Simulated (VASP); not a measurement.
# SrMg (R-3m) in VASP: notebook

Runs on SrMg. Level: r2SCAN. Tasks: single point.

Program: VASP 6.6.1. These are calculated values, not measurements. Logs are shortened: lines on timing, memory, paths and dates and some standing lists are left out, and cuts for length are marked.

**1. The cell of the first run**

The structure is trigonal, space group R-3m (No. 166). Conventional cell: a = 4.621 Å, b = 4.621 Å, c = 9.622 Å, α = 90.00°, β = 90.00°, γ = 120.00°. Sr (site symmetry -3m) has 6 Mg at 3.11 Å and 6 Sr at 4.17 Å within 4.2 Å. Mg (site symmetry -3m) has 6 Sr at 3.11 Å and 6 Mg at 4.17 Å within 4.2 Å.

**2. Single point, r2SCAN**

File POSCAR:

```
SrMg
1.0
    4.0302201426      0.7624740810      0.7624740810
    0.7624740810      4.0302201426      0.7624740810
    0.7624740810      0.7624740810      4.0302201426
Sr Mg
1 1
Direct
    0.5000000000      0.5000000000      0.5000000000
    0.0000000000      0.0000000000      0.0000000000
```

File INCAR.step1:

```
PREC = Accurate
ENCUT = 520
ISMEAR = 0
SIGMA = 0.15
LREAL = False
LASPH = True
NELM = 100
NBANDS = 13
GGA = PE
ALGO = Normal
EDIFF = 1E-4
LWAVE = True
LCHARG = False
```

File INCAR.step2:

```
PREC = Accurate
ENCUT = 520
EDIFF = 1E-6
ISMEAR = 0
SIGMA = 0.15
LREAL = False
LASPH = True
NELM = 100
ALGO = Normal
ISIF = 2
LWAVE = False
LCHARG = True
METAGGA = R2SCAN
LMIXTAU = True
LELF = True
LVHAR = True
NBANDS = 13
ISTART = 1
```

File KPOINTS:

```
Automatic mesh
0
Gamma
  14 14 14
```

Potentials or basis: VASP PAW PBE potentials, release 64 (Sr_sv, Mg).

On the command line:

```bash
cat potpaw_PBE.64/Sr_sv/POTCAR potpaw_PBE.64/Mg/POTCAR > POTCAR
cp INCAR.step1 INCAR
mpirun -np 1 vasp_std > vasp.out
cp INCAR.step2 INCAR
mpirun -np 1 vasp_std > vasp.out
```

OUTCAR:

```text
PREC = Accurate
   ENCUT = 520
   EDIFF = 1E-6
   ISMEAR = 0
   LREAL = False
   LASPH = True
   NELM = 100
   ISIF = 2
   METAGGA = R2SCAN
   ISTART = 1

 ion  position               nearest neighbor table
   1  0.500  0.500  0.500-   2 3.11   2 3.11   2 3.11   2 3.11   2 3.11   2 3.11
   2  0.000  0.000  0.000-   1 3.11   1 3.11   1 3.11   1 3.11   1 3.11   1 3.11

  LATTYP: Found a trigonal (rhomboedric) cell.
 ALAT       =     4.1719788885
 COS(alpha) =     0.3865030675

  Lattice vectors:

 A1 = (   4.0302201426,   0.7624740810,   0.7624740810)
 A2 = (   0.7624740810,   4.0302201426,   0.7624740810)
 A3 = (   0.7624740810,   0.7624740810,   4.0302201426)

Analysis of symmetry for initial positions (statically):
=====================================================================
 Subroutine PRICEL returns:
 Original cell was already a primitive cell.

 Routine SETGRP: Setting up the symmetry group for a
 trigonal (rhombohedral) supercell.

 Subroutine GETGRP returns: Found 12 space group operations
 (whereof 12 operations were pure point group operations)
 out of a pool of 12 trial point group operations.

The static configuration has the point symmetry D_3d.

Analysis of symmetry for dynamics (positions and initial velocities):
=====================================================================
 Subroutine PRICEL returns:
 Original cell was already a primitive cell.

 Routine SETGRP: Setting up the symmetry group for a
 trigonal (rhombohedral) supercell.

 Subroutine GETGRP returns: Found 12 space group operations
 (whereof 12 operations were pure point group operations)
 out of a pool of 12 trial point group operations.

The dynamic configuration has the point symmetry D_3d.

 Subroutine INISYM returns: Found 12 space group operations
 (whereof 12 operations are pure point group operations),
 and found     1 'primitive' translations

----------------------------------------------------------------------------------------

                                     Primitive cell

  volume of cell :      59.3190

  direct lattice vectors                    reciprocal lattice vectors
     4.030220143  0.762474081  0.762474081     0.264018403 -0.042002928 -0.042002928
     0.762474081  4.030220143  0.762474081    -0.042002928  0.264018403 -0.042002928
     0.762474081  0.762474081  4.030220143    -0.042002928 -0.042002928  0.264018403

  length of vectors
     4.171978889  4.171978889  4.171978889     0.270618198  0.270618198  0.270618198

  position of ions in fractional coordinates (direct lattice)
     0.500000000  0.500000000  0.500000000
     0.000000000  0.000000000  0.000000000

  ion indices of the primitive-cell ions
   primitive index   ion index
                 1           1
                 2           2

----------------------------------------------------------------------------------------

 KPOINTS: Automatic mesh

Automatic generation of k-mesh.
 Grid dimensions read from file:
 generate k-points for:   14   14   14

 Generating k-lattice:

  Cartesian coordinates                     Fractional coordinates (reciprocal lattice)
     0.018858457 -0.003000209 -0.003000209     0.071428571 -0.000000000  0.000000000
    -0.003000209  0.018858457 -0.003000209    -0.000000000  0.071428571  0.000000000
    -0.003000209 -0.003000209  0.018858457     0.000000000  0.000000000  0.071428571

  Length of vectors
     0.019329871  0.019329871  0.019329871

  Shift w.r.t. Gamma in fractional coordinates (k-lattice)
     0.000000000  0.000000000  0.000000000

 Subroutine IBZKPT returns following result:
 ===========================================

 Found    288 irreducible k-points:

 Following reciprocal coordinates:
            Coordinates               Weight
  0.000000  0.000000  0.000000      1.000000
  0.071429  0.000000  0.000000      6.000000
  0.142857  0.000000  0.000000      6.000000
  0.214286 -0.000000  0.000000      6.000000
  0.285714  0.000000  0.000000      6.000000
  0.357143  0.000000  0.000000      6.000000
[... 16 lines left out ...]
  0.214286  0.142857  0.000000     12.000000
  0.285714  0.142857  0.000000     12.000000
 [... further k-points ...]
   k-points           NKPTS =    288   k-points in BZ     NKDIM =    288   number of bands    NBANDS=     13
   number of dos      NEDOS =    301   number of ions     NIONS =      2
   total plane-waves  NPLWV =  32768
   dimension x,y,z NGX =    32 NGY =   32 NGZ =   32
   dimension x,y,z NGXF=    64 NGYF=   64 NGZF=   64
   ions per type =               1   1
   NGX,Y,Z   is equivalent  to a cutoff of  12.75, 12.75, 12.75 a.u.
   NGXF,Y,Z  is equivalent  to a cutoff of  25.50, 25.50, 25.50 a.u.
 SYSTEM =  unknown system
   PREC   = accura    normal or accurate (medium, high low for compatibility)
   ISTART =      1    job   : 0-new  1-cont  2-samecut
   ICHARG =      0    charge: 1-file 2-atom 10-const
   ISPIN  =      1    spin polarized calculation?
   LNONCOLLINEAR =      F non collinear calculations
   LSORBIT =      F    spin-orbit coupling
   LASPH  =      T    aspherical Exc in radial PAW
   ENCUT  =  520.0 eV  38.22 Ry    6.18 a.u.   7.76  7.76  7.76*2*pi/ulx,y,z
   NELM   =    100;   NELMIN=  2; NELMDL=  0     # of ELM steps
   EDIFF  = 0.1E-05   stopping-criterion for ELM
   LREAL  =      F    real-space projection
   EDIFFG = 0.1E-04   stopping-criterion for IOM
   NSW    =      0    number of steps for IOM
   IBRION =     -1    ionic relax: 0-MD 1-quasi-New 2-CG
   NFREE  =      0    steps in history (QN), initial steepest desc. (CG)
   ISIF   =      2    stress and relaxation
   ISYM   =      2    0-nonsym 1-usesym 2-fastsym
   POTIM  = 0.5000    time-step for ionic-motion
   TEBEG  =    0.0;   TEEND  =   0.0 temperature during run
   PSTRESS=    0.0 pullay stress
   NELECT =      12.0000    total number of electrons
   NUPDOWN=      -1.0000    fix difference up-down
   EMIN   =  10.00;   EMAX   =-10.00  energy-range for DOS
   EFERMI =   0.00;   METHOD = LEGACY
   ISMEAR =     0;   SIGMA  =   0.15  broadening in eV -4-tet -1-fermi 0-gaus
   EFERMI_NEDOS =   21; number of points for ismear=-14 and -15
   IALGO  =     38    algorithm
   IMIX   =      4    mixing-type and parameters
     AMIX     =   0.40;   BMIX     =  1.00
     AMIX_MAG =   1.60;   BMIX_MAG =  1.00
  volume/ion in A,a.u.               =      29.66       200.15
  Fermi-wavevector in a.u.,A,eV,Ry     =   0.961031  1.816085 12.566071  0.923580
  Thomas-Fermi vector in A             =   2.090367
   LORBIT       =      0    0 simple, 1 ext, 2 COOP (PROOUT), +10 PAW based schemes
   METAGGA = R2SCAN    functional components
   LHFCALC =     F    Hartree Fock is set to
   AEXX    =    0.0000 exact exchange contribution
   IVDW    =     0    specifies the selected vdW correction
   LEPSILON=     F    determine dielectric tensor
   LRPA    =     F    only Hartree local field effects (RPA)
 non-spin polarized calculation
 Gauss-broadening in eV      SIGMA  =   0.15
  energy-cutoff  :      520.00
  volume of cell :       59.32
 maximum number of plane-waves:      1615
   NGX = 15   NGY = 15   NGZ = 15

 number of electron      12.0000000 magnetization

 Free energy of the ion-electron system (eV)
  ---------------------------------------------------
  ext. energy  EPLUGINS =         0.00000000
  ---------------------------------------------------
  free energy    TOTEN  =       -18.06340788 eV

  energy without entropy =      -18.03951640  energy(sigma->0) =      -18.05146214

 E-fermi :   2.7354     XC(G=0):  -9.1563

 val. band max:        2.7323856380   @ k =  -0.2143   0.5000   0.2143
 cond. band min:       2.7360123696   @ k =  -0.2143   0.4286   0.1429
 fundamental gap:      0.0036267316
 Fermi energy:         2.7354218534

 k-point     1 :       0.0000    0.0000    0.0000
  band No.  band energies     occupation
      1     -34.1407      2.00000
      2     -15.5534      2.00000
      3     -15.5534      2.00000
      4     -15.4872      2.00000
      5      -2.7318      2.00000
      6       4.4399      0.00000
      7       4.4399      0.00000
      8       6.2005      0.00000
      9       6.3487      0.00000
     10       6.3487      0.00000
     11       7.8416      0.00000
     12       7.8416      0.00000
     13       8.5100      0.00000

 k-point     2 :       0.0714    0.0000    0.0000
  band No.  band energies     occupation
      1     -34.1401      2.00000
      2     -15.5621      2.00000
      3     -15.5537      2.00000
      4     -15.4910      2.00000
      5      -2.6548      2.00000
      6       4.2961      0.00000
      7       4.4559      0.00000
      8       6.1286      0.00000
      9       6.1398      0.00000
     10       6.2638      0.00000
     11       7.8601      0.00000
     12       8.1989      0.00000
     13       8.7855      0.00000

 k-point     3 :       0.1429    0.0000    0.0000
  band No.  band energies     occupation
      1     -34.1383      2.00000
      2     -15.5891      2.00000
      3     -15.5545      2.00000
      4     -15.4990      2.00000
      5      -2.4278      2.00000
      6       3.8783      0.00000
      7       4.4568      0.00000
      8       5.8317      0.00000
      9       5.8923      0.00000
     10       6.3105      0.00000
     11       7.8362      0.00000
     12       8.9441      0.00000
     13       9.4496      0.00000
[... 305 lines left out ...]
 k-point    23 :       0.2143    0.1429    0.0000
  band No.  band energies     occupation
      1     -34.1346      2.00000
      2     -15.6134      2.00000
      3     -15.5727      2.00000
      4     -15.5231      2.00000
      5      -2.0266      2.00000
      6       3.7008      0.00000
      7       4.2447      0.00000
      8       4.7616      0.00000
      9       5.8585      0.00000
     10       6.5936      0.00000
     11       8.4334      0.00000
     12       9.3069      0.00000
     13       9.9743      0.00000

 k-point    24 :       0.2857    0.1429    0.0000
  band No.  band energies     occupation
      1     -34.1320      2.00000
      2     -15.6580      2.00000
      3     -15.5725      2.00000
      4     -15.5289      2.00000
      5      -1.6250      2.00000
      6       3.0359      0.00461
      7       3.9590      0.00000
      8       5.0707      0.00000
      9       5.6472      0.00000
     10       6.9289      0.00000
     11       8.3067      0.00000
     12       9.8178      0.00000
     13      10.6620      0.00000

 [... further k-points ...]

------------------------ aborting loop because EDIFF is reached ----------------------------------------

  FORCE on cell =-STRESS in cart. coord.  units (eV):
  Direction    XX          YY          ZZ          XY          YZ          ZX
  --------------------------------------------------------------------------------------
  -------------------------------------------------------------------------------------
  Total        4.2565586      4.2565586      4.2565586     -0.5035134     -0.5035134     -0.5035134
  in kB      114.9675769    114.9675769    114.9675769    -13.5996513    -13.5996513    -13.5996513
  external PRESSURE =     114.9675769 kB  Pullay stress =       0.0000000 kB

 VOLUME and BASIS-vectors are now :
 -----------------------------------------------------------------------------
  energy-cutoff  :      520.00
  volume of cell :       59.32
      direct lattice vectors                 reciprocal lattice vectors
     4.030220143  0.762474081  0.762474081     0.264018403 -0.042002928 -0.042002928
     0.762474081  4.030220143  0.762474081    -0.042002928  0.264018403 -0.042002928
     0.762474081  0.762474081  4.030220143    -0.042002928 -0.042002928  0.264018403

 POSITION                                       TOTAL-FORCE (eV/Angst)
 -----------------------------------------------------------------------------------
      2.77758      2.77758      2.77758        -0.000000      0.000000     -0.000000
      0.00000      0.00000      0.00000         0.000000     -0.000000      0.000000
 -----------------------------------------------------------------------------------
    total drift:                               -0.000000      0.000000     -0.000000

  FREE ENERGIE OF THE ION-ELECTRON SYSTEM (eV)
  ---------------------------------------------------
  free  energy   TOTEN  =       -18.0634078799 eV

  energy  without entropy=      -18.0395163961  energy(sigma->0) =      -18.05146214
```

Run time: 5.1 min. Hardware: 1 thread of Intel Xeon Platinum 8259CL at 2.50GHz (Skylake/Cascade Lake), shared host; peak memory 0.39 GiB.

What came out:

| Quantity | Value |
| --- | --- |
| Free energy | -18.0634 eV |
| Pressure | 11.5 GPa |
| Band gap on the k mesh | zero (bands 6 and 7 overlap by 2.27 eV) |

Caveat: the cell stands under pressure; the PAW data sets were made with another functional, which shifts forces and pressure a little.

**3. Single point, r2SCAN**

File POSCAR:

```
SrMg
1.0
    3.9022640816     -0.0932281521     -0.0932281521
   -0.0932281521      3.9022640816     -0.0932281521
   -0.0932281521     -0.0932281521      3.9022640816
Sr Mg
1 1
Direct
    0.5000000000      0.5000000000      0.5000000000
    0.0000000000      0.0000000000      0.0000000000
```

File INCAR.step1:

```
  PREC = Accurate
  ENCUT = 520
  ISMEAR = 0
  SIGMA = 0.15
  LREAL = False
  LASPH = True
  NELM = 60
  NBANDS = 13
  GGA = PE
  ALGO = Normal
  EDIFF = 1E-4
  LWAVE = True
  LCHARG = False
```

File INCAR.step2:

```
  PREC = Accurate
  ENCUT = 520
  EDIFF = 1E-6
  ISMEAR = 0
  SIGMA = 0.15
  LREAL = False
  LASPH = True
  NELM = 60
  ALGO = Normal
  ISIF = 2
  LWAVE = False
  LCHARG = False
  METAGGA = R2SCAN
  LMIXTAU = True
  NBANDS = 13
  ISTART = 1
```

KPOINTS is that of step 2.

Potentials or basis: VASP PAW PBE potentials, release 64 (Sr_sv, Mg).

On the command line:

```bash
cat potpaw_PBE.64/Sr_sv/POTCAR potpaw_PBE.64/Mg/POTCAR > POTCAR
cp INCAR.step1 INCAR
mpirun -np 1 vasp_std > vasp.out
cp INCAR.step2 INCAR
mpirun -np 1 vasp_std > vasp.out
```

It took 7.8 min on 1 thread of Intel Xeon Platinum 8259CL at 2.50GHz (Skylake/Cascade Lake), shared host; peak memory 0.37 GiB.

The run converged. Its results:

```yaml
Free_energy: -19.0529 eV
Pressure: 6.8 GPa
Band_gap_on_the_k_mesh: zero (bands 6 and 7 overlap by 1.70 eV)
```

Stress tensor (GPa, compression positive):
```
6.81 1.72 1.72
1.72 6.81 1.72
1.72 1.72 6.81
```

Levels at points of the mesh, in eV from the Fermi level:
```
           k point  band 2  band 3  band 4  band 5  band 6  band 7  band 8  band 9  band 10  band 11
(0.00, 0.00, 0.00)  -18.30  -18.23  -18.23   -5.49    0.87    0.87    4.73    4.73     4.81     5.27
(0.50, 0.00, 0.00)  -18.56  -18.24  -18.20   -2.78   -2.49    1.95    2.48    2.97     5.54     5.99
(0.50, 0.50, 0.00)  -18.51  -18.49  -18.20   -2.47   -0.09    0.38    0.68    3.62     3.63     7.17
(0.50, 0.50, 0.50)  -18.47  -18.45  -18.45   -0.97   -0.97   -0.64    1.47    3.90     3.90     4.84
```

Caveat: the cell stands under pressure; the PAW data sets were made with another functional, which shifts forces and pressure a little.

**4. Single point, r2SCAN**

File POSCAR:

```
SrMg
1.0
    3.9025890079      0.1013659483      0.1013659483
    0.1013659483      3.9025890079      0.1013659483
    0.1013659483      0.1013659483      3.9025890079
Sr Mg
1 1
Direct
    0.5000000000      0.5000000000      0.5000000000
    0.0000000000      0.0000000000      0.0000000000
```

Edit INCAR.step1 of step 3 so:

```diff
@@ -6,3 +6,3 @@
   LASPH = True
-  NELM = 60
+  NELM = 100
   NBANDS = 13
```

Edit INCAR.step2 of step 3 so:

```diff
@@ -7,3 +7,3 @@
   LASPH = True
-  NELM = 60
+  NELM = 100
   ALGO = Normal
```

KPOINTS is that of step 3.

On the command line:

```bash
cat potpaw_PBE.64/Sr_sv/POTCAR potpaw_PBE.64/Mg/POTCAR > POTCAR
cp INCAR.step1 INCAR
mpirun -np 1 vasp_std > vasp.out
cp INCAR.step2 INCAR
mpirun -np 1 vasp_std > vasp.out
```

Wall time 8.1 min (1 thread of Intel Xeon Platinum 8259CL at 2.50GHz (Skylake/Cascade Lake), shared host); peak memory 0.37 GiB.

The run converged. Its results:

```yaml
Free_energy: -19.0522 eV
Pressure: 6.8 GPa
Band_gap_on_the_k_mesh: zero (bands 6 and 7 overlap by 1.64 eV)
```

Stress tensor (GPa, compression positive):
```
 6.83 -1.56 -1.56
-1.56  6.83 -1.56
-1.56 -1.56  6.83
```

Levels at points of the mesh, in eV from the Fermi level:
```csv
k point,band 4,band 5,band 6,band 7,band 8,band 9
"(0.00, 0.00, 0.00)",-18.22,-5.49,0.87,0.87,4.76,4.76
"(0.50, 0.00, 0.00)",-18.21,-2.78,-2.49,1.88,2.66,2.85
"(0.50, 0.50, 0.00)",-18.20,-2.48,-0.08,0.37,0.68,3.58
"(0.50, 0.50, 0.50)",-18.45,-1.09,-0.75,-0.75,1.43,3.70
```

Caveat: the cell stands under pressure; the PAW data sets were made with another functional, which shifts forces and pressure a little.

**5. Summary**

```csv
cell,gap on the mesh (eV),pressure (GPa)
"a = 4.172 Å, angles 67.3°, 2 atoms",none,11.5
"a = 3.904 Å, angles 92.7°, 2 atoms",none,6.8
"a = 3.905 Å, angles 87.0°, 2 atoms",none,6.8
```

Alike in all rows: task single point; level r2SCAN; potentials or basis VASP PAW PBE potentials, release 64 (Sr_sv, Mg); no spin polarisation; k mesh 14 × 14 × 14; cutoff (eV) 520; smearing gaussian 0.15 eV.

Caveats: the cell stands under pressure; the PAW data sets were made with another functional, which shifts forces and pressure a little.

Absolute energies hang on the potentials; compare differences alone.
